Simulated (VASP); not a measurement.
# B2W (P6/mmm) in VASP: notebook

B2W is run at these levels: r2SCAN; tasks: single point.

Everything below comes from runs of VASP 6.6.1. Logs are shortened: lines on timing, memory, paths and dates and some standing lists are left out, and cuts for length are marked.

### 1 The cell of the first run

The structure is hexagonal, space group P6/mmm (No. 191). Conventional cell: a = 3.020 Å, b = 3.020 Å, c = 3.050 Å, α = 90.00°, β = 90.00°, γ = 120.00°. Within 2.3 Å of B (site symmetry -6m2) lie 3 B at 1.74 Å. W (site symmetry 6/mmm) has 12 B at 2.32 Å and 8 W at 3.02 to 3.05 Å within 3.1 Å.

### 2 Single point, r2SCAN

POSCAR reads:

```
B2W
1.0
    3.0200014205      0.0000000000      0.0000000000
   -1.5100007103      2.6153979496      0.0000000000
    0.0000000000      0.0000000000      3.0500000000
B W
2 1
Direct
    0.3333333333      0.6666666667      0.5000000000
    0.6666666667      0.3333333333      0.5000000000
    0.0000000000      0.0000000000      0.0000000000
```

INCAR.step1 reads:

```
ALGO = Normal
EDIFF = 1E-4
ENCUT = 520
GGA = PE
ISMEAR = 0
LASPH = True
LCHARG = False
LREAL = False
LWAVE = True
NBANDS = 17
NELM = 60
PREC = Accurate
SIGMA = 0.1
```

INCAR.step2 reads:

```
ALGO = Normal
EDIFF = 1E-6
ENCUT = 520
ISIF = 2
ISMEAR = 0
ISTART = 1
LASPH = True
LCHARG = False
LMIXTAU = True
LREAL = False
LWAVE = False
METAGGA = R2SCAN
NBANDS = 17
NELM = 60
PREC = Accurate
SIGMA = 0.1
```

KPOINTS reads:

```
k-points
0
Gamma
  3 3 2
```

Potentials or basis: VASP PAW PBE potentials, release 64 (B, W_sv).

Launch:

```console
cat potpaw_PBE.64/B/POTCAR potpaw_PBE.64/W_sv/POTCAR > POTCAR
cp INCAR.step1 INCAR
mpirun -np 1 vasp_std > vasp.out
cp INCAR.step2 INCAR
mpirun -np 1 vasp_std > vasp.out
```

OUTCAR:

```text
EDIFF = 1E-6
   ENCUT = 520
   ISIF = 2
   ISMEAR = 0
   ISTART = 1
   LASPH = True
   LREAL = False
   METAGGA = R2SCAN
   NELM = 60
   PREC = Accurate

 ion  position               nearest neighbor table
   1  0.333  0.667  0.500-   2 1.74   2 1.74   2 1.74   3 2.32   3 2.32   3 2.32   3 2.32   3 2.32
                             3 2.32
   2  0.667  0.333  0.500-   1 1.74   1 1.74   1 1.74   3 2.32   3 2.32   3 2.32   3 2.32   3 2.32
                             3 2.32
   3  0.000  0.000  0.000-   1 2.32   2 2.32   1 2.32   2 2.32   2 2.32   2 2.32   1 2.32   1 2.32
                             2 2.32   2 2.32   1 2.32   1 2.32

  LATTYP: Found a hexagonal cell.
 ALAT       =     3.0200014205
 C/A-ratio  =     1.0099332998

  Lattice vectors:

 A1 = (   3.0200014205,   0.0000000000,   0.0000000000)
 A2 = (  -1.5100007103,   2.6153979496,   0.0000000000)
 A3 = (   0.0000000000,   0.0000000000,   3.0500000000)

Analysis of symmetry for initial positions (statically):
=====================================================================
 Subroutine PRICEL returns:
 Original cell was already a primitive cell.

 Routine SETGRP: Setting up the symmetry group for a
 hexagonal supercell.

 Subroutine GETGRP returns: Found 24 space group operations
 (whereof 24 operations were pure point group operations)
 out of a pool of 24 trial point group operations.

The static configuration has the point symmetry D_6h.

Analysis of symmetry for dynamics (positions and initial velocities):
=====================================================================
 Subroutine PRICEL returns:
 Original cell was already a primitive cell.

 Routine SETGRP: Setting up the symmetry group for a
 hexagonal supercell.

 Subroutine GETGRP returns: Found 24 space group operations
 (whereof 24 operations were pure point group operations)
 out of a pool of 24 trial point group operations.

The dynamic configuration has the point symmetry D_6h.

 Subroutine INISYM returns: Found 24 space group operations
 (whereof 24 operations are pure point group operations),
 and found     1 'primitive' translations

----------------------------------------------------------------------------------------

                                     Primitive cell

  volume of cell :      24.0904

  direct lattice vectors                    reciprocal lattice vectors
     3.020001420  0.000000000  0.000000000     0.331125672  0.191175496  0.000000000
    -1.510000710  2.615397950  0.000000000     0.000000000  0.382350992  0.000000000
[... 71 lines left out ...]
   NSW    =      0    number of steps for IOM
   IBRION =     -1    ionic relax: 0-MD 1-quasi-New 2-CG
   NFREE  =      0    steps in history (QN), initial steepest desc. (CG)
   ISIF   =      2    stress and relaxation
   ISYM   =      2    0-nonsym 1-usesym 2-fastsym
   POTIM  = 0.5000    time-step for ionic-motion
   TEBEG  =    0.0;   TEEND  =   0.0 temperature during run
   PSTRESS=    0.0 pullay stress
   NELECT =      20.0000    total number of electrons
   NUPDOWN=      -1.0000    fix difference up-down
   EMIN   =  10.00;   EMAX   =-10.00  energy-range for DOS
   EFERMI =   0.00;   METHOD = LEGACY
   ISMEAR =     0;   SIGMA  =   0.10  broadening in eV -4-tet -1-fermi 0-gaus
   EFERMI_NEDOS =   21; number of points for ismear=-14 and -15
   IALGO  =     38    algorithm
   IMIX   =      4    mixing-type and parameters
     AMIX     =   0.40;   BMIX     =  1.00
     AMIX_MAG =   1.60;   BMIX_MAG =  1.00
  volume/ion in A,a.u.               =       8.03        54.19
  Fermi-wavevector in a.u.,A,eV,Ry     =   1.538638  2.907605 32.210544  2.367408
  Thomas-Fermi vector in A             =   2.644979
   LORBIT       =      0    0 simple, 1 ext, 2 COOP (PROOUT), +10 PAW based schemes
   METAGGA = R2SCAN    functional components
   LHFCALC =     F    Hartree Fock is set to
   AEXX    =    0.0000 exact exchange contribution
   IVDW    =     0    specifies the selected vdW correction
   LEPSILON=     F    determine dielectric tensor
   LRPA    =     F    only Hartree local field effects (RPA)
 non-spin polarized calculation
 Gauss-broadening in eV      SIGMA  =   0.10
  energy-cutoff  :      520.00
  volume of cell :       24.09
 maximum number of plane-waves:       672
 NGX is ok and might be reduce to    24
   NGX = 11   NGY = 11   NGZ = 11

 number of electron      19.9999997 magnetization

 Free energy of the ion-electron system (eV)
  ---------------------------------------------------
  ext. energy  EPLUGINS =         0.00000000
  ---------------------------------------------------
  free energy    TOTEN  =       -64.99350566 eV

  energy without entropy =      -64.96379911  energy(sigma->0) =      -64.97865238

 E-fermi :  14.1687     XC(G=0): -15.2789

 val. band max:       13.3651597033   @ k =   0.3333   0.3333   0.0000
 cond. band min:      14.1979260691   @ k =   0.0000   0.0000   0.0000
 fundamental gap:      0.8327663658
 Fermi energy:        14.1687472593

 k-point     1 :       0.0000    0.0000    0.0000
  band No.  band energies     occupation
      1     -63.0787      2.00000
      2     -26.8661      2.00000
      3     -26.5598      2.00000
      4     -26.5598      2.00000
      5      -4.1831      2.00000
      6       7.1057      2.00000
[... 97 lines left out ...]
      4     -26.9568      2.00000
      5       0.9620      2.00000
      6       0.9620      2.00000
[... 9 lines left out ...]
     16      23.6530      0.00000
     17      23.6530      0.00000

------------------------ aborting loop because EDIFF is reached ----------------------------------------

  FORCE on cell =-STRESS in cart. coord.  units (eV):
  Direction    XX          YY          ZZ          XY          YZ          ZX
  --------------------------------------------------------------------------------------
  -------------------------------------------------------------------------------------
  Total        6.5875637      6.5875637      6.4257801     -0.0000000     -0.0000000     -0.0000000
  in kB      438.1175436    438.1175435    427.3578423     -0.0000000     -0.0000000     -0.0000000
  external PRESSURE =     434.5309765 kB  Pullay stress =       0.0000000 kB

 VOLUME and BASIS-vectors are now :
 -----------------------------------------------------------------------------
  energy-cutoff  :      520.00
  volume of cell :       24.09
      direct lattice vectors                 reciprocal lattice vectors
     3.020001420  0.000000000  0.000000000     0.331125672  0.191175496  0.000000000
    -1.510000710  2.615397950  0.000000000     0.000000000  0.382350992  0.000000000
     0.000000000  0.000000000  3.050000000     0.000000000  0.000000000  0.327868852

 POSITION                                       TOTAL-FORCE (eV/Angst)
 -----------------------------------------------------------------------------------
     -0.00000      1.74360      1.52500        -0.000000      0.000000     -0.000000
      1.51000      0.87180      1.52500         0.000000     -0.000000      0.000000
      0.00000      0.00000      0.00000         0.000000      0.000000      0.000000
 -----------------------------------------------------------------------------------
    total drift:                               -0.000000      0.000000      0.000000

  FREE ENERGIE OF THE ION-ELECTRON SYSTEM (eV)
  ---------------------------------------------------
  free  energy   TOTEN  =       -64.9935056639 eV

  energy  without entropy=      -64.9637991058  energy(sigma->0) =      -64.97865238
```

OSZICAR.step1:

```text
N       E                     dE             d eps       ncg     rms          rms(c)
DAV:   1     0.122237084647E+03    0.12224E+03   -0.10275E+04   204   0.127E+03
DAV:   2    -0.246508443828E+02   -0.14689E+03   -0.14286E+03   224   0.359E+02
DAV:   3    -0.282966031945E+02   -0.36458E+01   -0.36149E+01   266   0.517E+01
DAV:   4    -0.283116438480E+02   -0.15041E-01   -0.15031E-01   244   0.360E+00
DAV:   5    -0.283117313359E+02   -0.87488E-04   -0.87488E-04   253   0.267E-01    0.363E+01
DAV:   6    -0.254471894479E+02    0.28645E+01   -0.18662E+01   231   0.261E+01    0.105E+01
DAV:   7    -0.254047636216E+02    0.42426E-01   -0.50584E-01   224   0.545E+00    0.777E+00
DAV:   8    -0.253860599565E+02    0.18704E-01   -0.21711E-02   220   0.137E+00    0.336E-01
DAV:   9    -0.253849542736E+02    0.11057E-02   -0.12833E-03   225   0.293E-01    0.830E-02
DAV:  10    -0.253847788625E+02    0.17541E-03   -0.33162E-04   236   0.199E-01    0.223E-02
DAV:  11    -0.253847763180E+02    0.25446E-05   -0.11666E-05   102   0.323E-02
   1 F= -.25384776E+02 E0= -.25369173E+02  d E =-.312065E-01
```

It took 11 s on 1 thread of Intel Xeon 6975P-C (Granite Rapids), shared host; peak memory 0.14 GiB.

What came out:

```yaml
Free_energy: -64.9935 eV
Pressure: 43.5 GPa
Band_gap_on_the_k_mesh: zero (band 10 reaches 15.83 eV, above the bottom of band 11 at 11.04 eV)
```

Levels at points of the mesh, in eV from the Fermi level:
```
           k point  band 7  band 8  band 9  band 10  band 11  band 12
(0.00, 0.00, 0.00)   -7.06   -6.79   -4.53     0.03     0.03     3.03
(0.00, 0.00, 0.50)   -4.37   -4.37   -3.70    -3.70    -3.13    -3.13
```

Caveat: the k points lie up to 1.03 Å⁻¹ apart; the PAW data sets were made with another functional, which shifts forces and pressure a little; spin-orbit coupling is left out, which moves the levels of the heavy elements.

### 3 Single point, r2SCAN

POSCAR is that of step 2.

INCAR.step1 reads:

```
PREC = Accurate
ENCUT = 520
ISMEAR = 0
SIGMA = 0.1
LREAL = False
LASPH = True
NELM = 80
NBANDS = 17
GGA = PE
ALGO = Normal
EDIFF = 1E-4
LWAVE = True
LCHARG = False
```

INCAR.step2 reads:

```
PREC = Accurate
ENCUT = 520
EDIFF = 1E-6
ISMEAR = 0
SIGMA = 0.1
LREAL = False
LASPH = True
NELM = 80
ALGO = Normal
ISIF = 2
LWAVE = False
LCHARG = False
METAGGA = R2SCAN
LMIXTAU = True
NBANDS = 17
ISTART = 1
```

KPOINTS reads:

```
Automatic mesh
0
Gamma
  3 3 4
```

Potentials or basis: VASP PAW PBE potentials, release 64 (B, W_sv).

Launch:

```console
cat potpaw_PBE.64/B/POTCAR potpaw_PBE.64/W_sv/POTCAR > POTCAR
cp INCAR.step1 INCAR
mpirun -np 1 vasp_std > vasp.out
cp INCAR.step2 INCAR
mpirun -np 1 vasp_std > vasp.out
```

It took 9.8 s on 1 thread of Intel Xeon 6975P-C (Granite Rapids), shared host; peak memory 0.13 GiB.

The run converged. Its results:

```
Free energy            : -65.2288 eV
Pressure               : 41.1 GPa
Band gap on the k mesh : zero (band 10 reaches 15.66 eV, above the bottom of band 11 at 10.90 eV)
```

Stress tensor (GPa, compression positive):
```
44.78  0.00  0.00
 0.00 44.78  0.00
 0.00  0.00 33.86
```

Levels at points of the mesh, in eV from the Fermi level:
| k point | band 7 | band 8 | band 9 | band 10 | band 11 | band 12 | band 13 | band 14 |
| --- | --- | --- | --- | --- | --- | --- | --- | --- |
| (0.00, 0.00, 0.00) | -6.26 | -6.07 | -3.71 | 0.79 | 0.79 | 3.94 | 3.94 | 3.98 |
| (0.00, 0.00, 0.50) | -3.54 | -3.54 | -2.80 | -2.80 | -2.44 | -2.44 | 1.32 | 3.80 |

Caveat: the k points lie up to 0.80 Å⁻¹ apart; the PAW data sets were made with another functional, which shifts forces and pressure a little; spin-orbit coupling is left out, which moves the levels of the heavy elements.

### 4 Single point, r2SCAN

POSCAR is that of step 3.

INCAR.step1 reads:

```
SYSTEM = B2W
PREC = Accurate ; ENCUT = 520
ISMEAR = 0 ; SIGMA = 0.1
LREAL = .FALSE. ; LASPH = .TRUE.
NELM = 60 ; NBANDS = 17
GGA = PE ; ALGO = Normal
EDIFF = 1E-4 ; LWAVE = .TRUE.
LCHARG = .FALSE.
```

INCAR.step2 reads:

```
SYSTEM = B2W
PREC = Accurate ; ENCUT = 520
EDIFF = 1E-6 ; ISMEAR = 0
SIGMA = 0.1 ; LREAL = .FALSE.
LASPH = .TRUE. ; NELM = 60
ALGO = Normal ; ISIF = 2
LWAVE = .FALSE. ; LCHARG = .FALSE.
METAGGA = R2SCAN ; LMIXTAU = .TRUE.
NBANDS = 17 ; ISTART = 1
```

KPOINTS reads:

```
Automatic mesh
0
G
  6 6 6
  0 0 0
```

Potentials or basis: VASP PAW PBE potentials, release 64 (B, W_sv).

Launch:

```console
cat potpaw_PBE.64/B/POTCAR potpaw_PBE.64/W_sv/POTCAR > POTCAR
cp INCAR.step1 INCAR
mpirun -np 1 vasp_std > vasp.out
cp INCAR.step2 INCAR
mpirun -np 1 vasp_std > vasp.out
```

OUTCAR:

```text
SYSTEM = B2W
   PREC = Accurate
   ENCUT = 520
   EDIFF = 1E-6
   ISMEAR = 0
   LREAL = .FALSE.
   LASPH = .TRUE.
   NELM = 60
   ISIF = 2
   METAGGA = R2SCAN
   ISTART = 1

 ion  position               nearest neighbor table
   1  0.333  0.667  0.500-   2 1.74   2 1.74   2 1.74   3 2.32   3 2.32   3 2.32   3 2.32   3 2.32
                             3 2.32
   2  0.667  0.333  0.500-   1 1.74   1 1.74   1 1.74   3 2.32   3 2.32   3 2.32   3 2.32   3 2.32
                             3 2.32
   3  0.000  0.000  0.000-   1 2.32   2 2.32   1 2.32   2 2.32   2 2.32   2 2.32   1 2.32   1 2.32
                             2 2.32   2 2.32   1 2.32   1 2.32

  LATTYP: Found a hexagonal cell.
 ALAT       =     3.0200014205
 C/A-ratio  =     1.0099332998

  Lattice vectors:

 A1 = (   3.0200014205,   0.0000000000,   0.0000000000)
 A2 = (  -1.5100007103,   2.6153979496,   0.0000000000)
 A3 = (   0.0000000000,   0.0000000000,   3.0500000000)

Analysis of symmetry for initial positions (statically):
=====================================================================
 Subroutine PRICEL returns:
 Original cell was already a primitive cell.
[... 167 lines left out ...]
  ext. energy  EPLUGINS =         0.00000000
  ---------------------------------------------------
  free energy    TOTEN  =       -65.82748276 eV

  energy without entropy =      -65.81786514  energy(sigma->0) =      -65.82267395

 E-fermi :  13.5789     XC(G=0): -15.3237

 val. band max:       13.5557901249   @ k =   0.3333   0.0000   0.3333
 cond. band min:      13.5809091744   @ k =   0.3333   0.0000   0.1667
 fundamental gap:      0.0251190495
 Fermi energy:        13.5788654444

 k-point     1 :       0.0000    0.0000    0.0000
  band No.  band energies     occupation
      1     -63.4753      2.00000
      2     -27.2212      2.00000
      3     -26.8879      2.00000
      4     -26.8879      2.00000
      5      -4.1717      2.00000
      6       7.0736      2.00000
[... 457 lines left out ...]
      4     -26.9521      2.00000
      5      -0.4006      2.00000
      6       4.5433      2.00000
[... 9 lines left out ...]
     16      25.5849      0.00000
     17      26.1361      0.00000

 [... further k-points ...]
[... 5 lines left out ...]
  --------------------------------------------------------------------------------------
  -------------------------------------------------------------------------------------
  Total        4.3875741      4.3875741      6.6596937     -0.0000000      0.0000000      0.0000000
  in kB      291.8033545    291.8033545    442.9146750     -0.0000000      0.0000000      0.0000000
  external PRESSURE =     342.1737947 kB  Pullay stress =       0.0000000 kB

 VOLUME and BASIS-vectors are now :
 -----------------------------------------------------------------------------
  energy-cutoff  :      520.00
  volume of cell :       24.09
      direct lattice vectors                 reciprocal lattice vectors
     3.020001420  0.000000000  0.000000000     0.331125672  0.191175496  0.000000000
    -1.510000710  2.615397950  0.000000000     0.000000000  0.382350992  0.000000000
     0.000000000  0.000000000  3.050000000     0.000000000  0.000000000  0.327868852

 POSITION                                       TOTAL-FORCE (eV/Angst)
 -----------------------------------------------------------------------------------
     -0.00000      1.74360      1.52500         0.000000      0.000000     -0.000000
      1.51000      0.87180      1.52500        -0.000000     -0.000000      0.000000
      0.00000      0.00000      0.00000         0.000000     -0.000000      0.000000
 -----------------------------------------------------------------------------------
    total drift:                               -0.000000      0.000000      0.000000

  FREE ENERGIE OF THE ION-ELECTRON SYSTEM (eV)
  ---------------------------------------------------
  free  energy   TOTEN  =       -65.8274827580 eV

  energy  without entropy=      -65.8178651409  energy(sigma->0) =      -65.82267395
```

OUTCAR.step1:

```text
SYSTEM = B2W
   PREC = Accurate
   ENCUT = 520
   ISMEAR = 0
   LREAL = .FALSE.
   LASPH = .TRUE.
   NELM = 60
[... 708 lines left out ...]
     -0.00000      1.74360      1.52500         0.000000      0.000000      0.000000
      1.51000      0.87180      1.52500        -0.000000     -0.000000      0.000000
      0.00000      0.00000      0.00000         0.000000      0.000000      0.000000
 -----------------------------------------------------------------------------------
    total drift:                               -0.000000      0.000000      0.000000

  FREE ENERGIE OF THE ION-ELECTRON SYSTEM (eV)
  ---------------------------------------------------
  free  energy   TOTEN  =       -26.2073236898 eV

  energy  without entropy=      -26.1971483666  energy(sigma->0) =      -26.20223603
```

Run time: 19 s. Hardware: 1 thread of Intel Xeon 6975P-C (Granite Rapids), shared host; peak memory 0.14 GiB.

What came out:

```
Free energy            : -65.8275 eV
Pressure               : 34.2 GPa
Band gap on the k mesh : zero (band 10 reaches 15.86 eV, above the bottom of band 11 at 10.88 eV)
```

Stress tensor (GPa, compression positive):
```
29.18  0.00  0.00
 0.00 29.18  0.00
 0.00  0.00 44.29
```

Caveat: the k points lie up to 0.40 Å⁻¹ apart; the PAW data sets were made with another functional, which shifts forces and pressure a little; spin-orbit coupling is left out, which moves the levels of the heavy elements.

[end of part 1 of 2]
